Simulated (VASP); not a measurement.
# ScAg2 (I4/mmm) in VASP: single point with PBEsol

Aim: the single point of ScAg2 with PBEsol.

All numbers are computed with VASP 6.6.1; they aren't measurements. Logs are shortened: lines on timing, memory, paths and dates and some standing lists are left out, and cuts for length are marked.

## (1) The cell of the first run

Symmetry: I4/mmm, No. 139, tetragonal system. Conventional cell: a = 3.538 Å, b = 3.538 Å, c = 8.926 Å, α = 90.00°, β = 90.00°, γ = 90.00°. Within 3.8 Å of Sc (site symmetry 4/mmm) lie 10 Ag at 2.91 to 2.98 Å and 4 Sc at 3.54 Å. Ag (site symmetry 4mm) has 5 Sc at 2.91 to 2.98 Å and 9 Ag at 2.91 to 3.54 Å within 3.8 Å.

## (2) Single point, PBEsol

Contents of INCAR:

```
SYSTEM = ScAg2
PREC = Accurate
ENCUT = 500
EDIFF = 1E-6
ISMEAR = -1
SIGMA = 0.05
LREAL = .FALSE.
LASPH = .TRUE.
NELM = 120
ALGO = Normal
ISIF = 2
LWAVE = .FALSE.
LCHARG = .FALSE.
GGA = PS
NBANDS = 24
GGA_COMPAT = .FALSE.
```

Contents of KPOINTS:

```
Automatic mesh
0
G
  12 12 12
  0 0 0
```

Contents of POSCAR:

```
ScAg2
1.0
   -1.7691300000      1.7691300000      4.4632100000
    1.7691300000     -1.7691300000      4.4632100000
    1.7691300000      1.7691300000     -4.4632100000
Sc Ag
1 2
Direct
    0.0000000000      0.0000000000      0.0000000000
    0.6666400000      0.6666400000      0.0000000000
    0.3333600000      0.3333600000      0.0000000000
```

Potentials or basis: VASP PAW PBE potentials, release 64 (Sc_sv, Ag).

Run with:

```console
$ cat potpaw_PBE.64/Sc_sv/POTCAR potpaw_PBE.64/Ag/POTCAR > POTCAR
$ mpirun -np 1 vasp_std > vasp.out
```

OUTCAR:

```text
SYSTEM = ScAg2
   PREC = Accurate
   ENCUT = 500
   EDIFF = 1E-6
   ISMEAR = -1
   LREAL = .FALSE.
   LASPH = .TRUE.
   NELM = 120
   ISIF = 2
   GGA = PS

 ion  position               nearest neighbor table
   1  0.000  0.000  0.000-   2 2.91   2 2.91   2 2.91   3 2.91   2 2.91   3 2.91   3 2.91   3 2.91
                             2 2.98   3 2.98
   2  0.667  0.667  0.000-   1 2.91   1 2.91   1 2.91   1 2.91   3 2.91   3 2.91   3 2.91   3 2.91
                             3 2.97   1 2.98
   3  0.333  0.333  0.000-   1 2.91   1 2.91   1 2.91   1 2.91   2 2.91   2 2.91   2 2.91   2 2.91
                             2 2.97   1 2.98

  LATTYP: Found a body centered tetragonal cell.
 ALAT       =     3.5382600000
 C/A-ratio  =     2.5228276045

  Lattice vectors:

 A1 = (  -1.7691300000,   1.7691300000,   4.4632100000)
 A2 = (   1.7691300000,  -1.7691300000,   4.4632100000)
 A3 = (   1.7691300000,   1.7691300000,  -4.4632100000)

Analysis of symmetry for initial positions (statically):
=====================================================================
 Subroutine PRICEL returns:
 Original cell was already a primitive cell.

 Routine SETGRP: Setting up the symmetry group for a
 body centered tetragonal supercell.

 Subroutine GETGRP returns: Found 16 space group operations
 (whereof 16 operations were pure point group operations)
 out of a pool of 16 trial point group operations.

The static configuration has the point symmetry D_4h.

Analysis of symmetry for dynamics (positions and initial velocities):
=====================================================================
 Subroutine PRICEL returns:
 Original cell was already a primitive cell.

 Routine SETGRP: Setting up the symmetry group for a
 body centered tetragonal supercell.

 Subroutine GETGRP returns: Found 16 space group operations
 (whereof 16 operations were pure point group operations)
 out of a pool of 16 trial point group operations.

The dynamic configuration has the point symmetry D_4h.

 Subroutine INISYM returns: Found 16 space group operations
 (whereof 16 operations are pure point group operations),
 and found     1 'primitive' translations

----------------------------------------------------------------------------------------

                                     Primitive cell

[... 88 lines left out ...]
   LSORBIT =      F    spin-orbit coupling
   LASPH  =      T    aspherical Exc in radial PAW
   ENCUT  =  500.0 eV  36.75 Ry    6.06 a.u.   9.33  9.33  9.33*2*pi/ulx,y,z
   NELM   =    120;   NELMIN=  2; NELMDL= -5     # of ELM steps
   EDIFF  = 0.1E-05   stopping-criterion for ELM
   LREAL  =      F    real-space projection
   EDIFFG = 0.1E-04   stopping-criterion for IOM
   NSW    =      0    number of steps for IOM
   IBRION =     -1    ionic relax: 0-MD 1-quasi-New 2-CG
   NFREE  =      0    steps in history (QN), initial steepest desc. (CG)
   ISIF   =      2    stress and relaxation
   ISYM   =      2    0-nonsym 1-usesym 2-fastsym
   POTIM  = 0.5000    time-step for ionic-motion
   TEBEG  =    0.0;   TEEND  =   0.0 temperature during run
   PSTRESS=    0.0 pullay stress
   NELECT =      33.0000    total number of electrons
   NUPDOWN=      -1.0000    fix difference up-down
   EMIN   =  10.00;   EMAX   =-10.00  energy-range for DOS
   EFERMI =   0.00;   METHOD = LEGACY
   ISMEAR =    -1;   SIGMA  =   0.05  broadening in eV -4-tet -1-fermi 0-gaus
   EFERMI_NEDOS =   21; number of points for ismear=-14 and -15
   IALGO  =     38    algorithm
   IMIX   =      4    mixing-type and parameters
     AMIX     =   0.40;   BMIX     =  1.00
     AMIX_MAG =   1.60;   BMIX_MAG =  1.00
  volume/ion in A,a.u.               =      18.63       125.69
  Fermi-wavevector in a.u.,A,eV,Ry     =   1.373527  2.595590 25.668431  1.886576
  Thomas-Fermi vector in A             =   2.499036
   LORBIT       =      0    0 simple, 1 ext, 2 COOP (PROOUT), +10 PAW based schemes
   GGA     = PS    functional components
   LHFCALC =     F    Hartree Fock is set to
   AEXX    =    0.0000 exact exchange contribution
   IVDW    =     0    specifies the selected vdW correction
   LEPSILON=     F    determine dielectric tensor
   LRPA    =     F    only Hartree local field effects (RPA)
 non-spin polarized calculation
  energy-cutoff  :      500.00
  volume of cell :       55.88
 maximum number of plane-waves:      1440
 NGX is ok and might be reduce to    40
   NGX = 19   NGY = 19   NGZ = 19

 number of electron      32.9999999 magnetization

 Free energy of the ion-electron system (eV)
  ---------------------------------------------------
  ext. energy  EPLUGINS =         0.00000000
  ---------------------------------------------------
  free energy    TOTEN  =       -14.20990694 eV

  energy without entropy =      -14.19946623  energy(sigma->0) =      -14.20468658

 E-fermi :   6.9746     XC(G=0): -11.6873

 val. band max:        6.9738216887   @ k =  -0.1667   0.2500   0.0833
 cond. band min:       6.9896766812   @ k =  -0.4167   0.5000   0.1667
 fundamental gap:      0.0158549925
 Fermi energy:         6.9745643256

 k-point     1 :       0.0000    0.0000    0.0000
  band No.  band energies     occupation
      1     -42.7532      2.00000
      2     -21.4728      2.00000
      3     -21.4201      2.00000
      4     -21.4201      2.00000
      5      -0.2489      2.00000
      6       1.2114      2.00000
[... 637 lines left out ...]
     23      13.2888      0.00000
     24      14.6454      0.00000

 [... further k-points ...]

------------------------ aborting loop because EDIFF is reached ----------------------------------------

  FORCE on cell =-STRESS in cart. coord.  units (eV):
  Direction    XX          YY          ZZ          XY          YZ          ZX
  --------------------------------------------------------------------------------------
  -------------------------------------------------------------------------------------
  Total       -1.0590273     -1.0590273     -1.2547610      0.0000000      0.0000000     -0.0000000
  in kB      -30.3662337    -30.3662337    -35.9786438      0.0000000      0.0000000     -0.0000000
  external PRESSURE =     -32.2370370 kB  Pullay stress =       0.0000000 kB

 VOLUME and BASIS-vectors are now :
 -----------------------------------------------------------------------------
  energy-cutoff  :      500.00
  volume of cell :       55.88
      direct lattice vectors                 reciprocal lattice vectors
    -1.769130000  1.769130000  4.463210000     0.000000000  0.282624793  0.112026994
     1.769130000 -1.769130000  4.463210000     0.282624793  0.000000000  0.112026994
     1.769130000  1.769130000 -4.463210000     0.282624793  0.282624793  0.000000000

 POSITION                                       TOTAL-FORCE (eV/Angst)
 -----------------------------------------------------------------------------------
      0.00000      0.00000      0.00000         0.000000      0.000000      0.000000
      0.00000      0.00000      5.95071        -0.000000     -0.000000      0.018669
      0.00000      0.00000      2.97571        -0.000000     -0.000000     -0.018669
 -----------------------------------------------------------------------------------
    total drift:                                0.000000      0.000000     -0.000000

  FREE ENERGIE OF THE ION-ELECTRON SYSTEM (eV)
  ---------------------------------------------------
  free  energy   TOTEN  =       -14.2099069365 eV

  energy  without entropy=      -14.1994662294  energy(sigma->0) =      -14.20468658
```

OSZICAR:

```text
N       E                     dE             d eps       ncg     rms          rms(c)
DAV:   1     0.268201937015E+03    0.26820E+03   -0.14663E+04  7832   0.138E+03
DAV:   2    -0.351552873701E+01   -0.27172E+03   -0.25579E+03  7888   0.389E+02
DAV:   3    -0.159806670157E+02   -0.12465E+02   -0.11646E+02 10240   0.865E+01
DAV:   4    -0.162464332201E+02   -0.26577E+00   -0.26555E+00  9080   0.132E+01
DAV:   5    -0.162527221000E+02   -0.62889E-02   -0.62885E-02 11144   0.195E+00    0.100E+01
DAV:   6    -0.143895718029E+02    0.18632E+01   -0.49658E+00  9544   0.209E+01    0.398E+00
DAV:   7    -0.142372994594E+02    0.15227E+00   -0.56989E-01 11296   0.748E+00    0.177E+00
DAV:   8    -0.142167133294E+02    0.20586E-01   -0.46728E-02 11456   0.238E+00    0.129E+00
DAV:   9    -0.142100248365E+02    0.66885E-02   -0.60566E-03  8704   0.642E-01    0.828E-02
DAV:  10    -0.142099040539E+02    0.12078E-03   -0.61636E-04 11000   0.253E-01    0.320E-02
DAV:  11    -0.142099072003E+02   -0.31465E-05   -0.47473E-05 11176   0.608E-02    0.878E-03
DAV:  12    -0.142099069365E+02    0.26384E-06   -0.28074E-06  8808   0.174E-02
   1 F= -.14209907E+02 E0= -.14204687E+02  d E =-.104407E-01
```

Wall time 3.2 min (1 thread of Intel Xeon Platinum 8375C at 2.90GHz (Ice Lake), shared host); peak memory 0.37 GiB.

What came out:

* Free energy: -14.2099 eV
* Pressure: -3.2 GPa
* Largest force: 0.019 eV/Å
* Band gap on the k mesh: zero (an odd number of electrons rules out a gap without spin polarisation)

Forces on the atoms (eV/Å):
```
Sc   0.000  0.000  0.000
Ag   0.000  0.000  0.019
Ag   0.000  0.000 -0.019
```

Stress tensor (GPa, compression positive):
```
-3.04  0.00  0.00
 0.00 -3.04  0.00
 0.00  0.00 -3.60
```

Caveat: the cell stands under tension; the PAW data sets were made with another functional, which shifts forces and pressure a little.
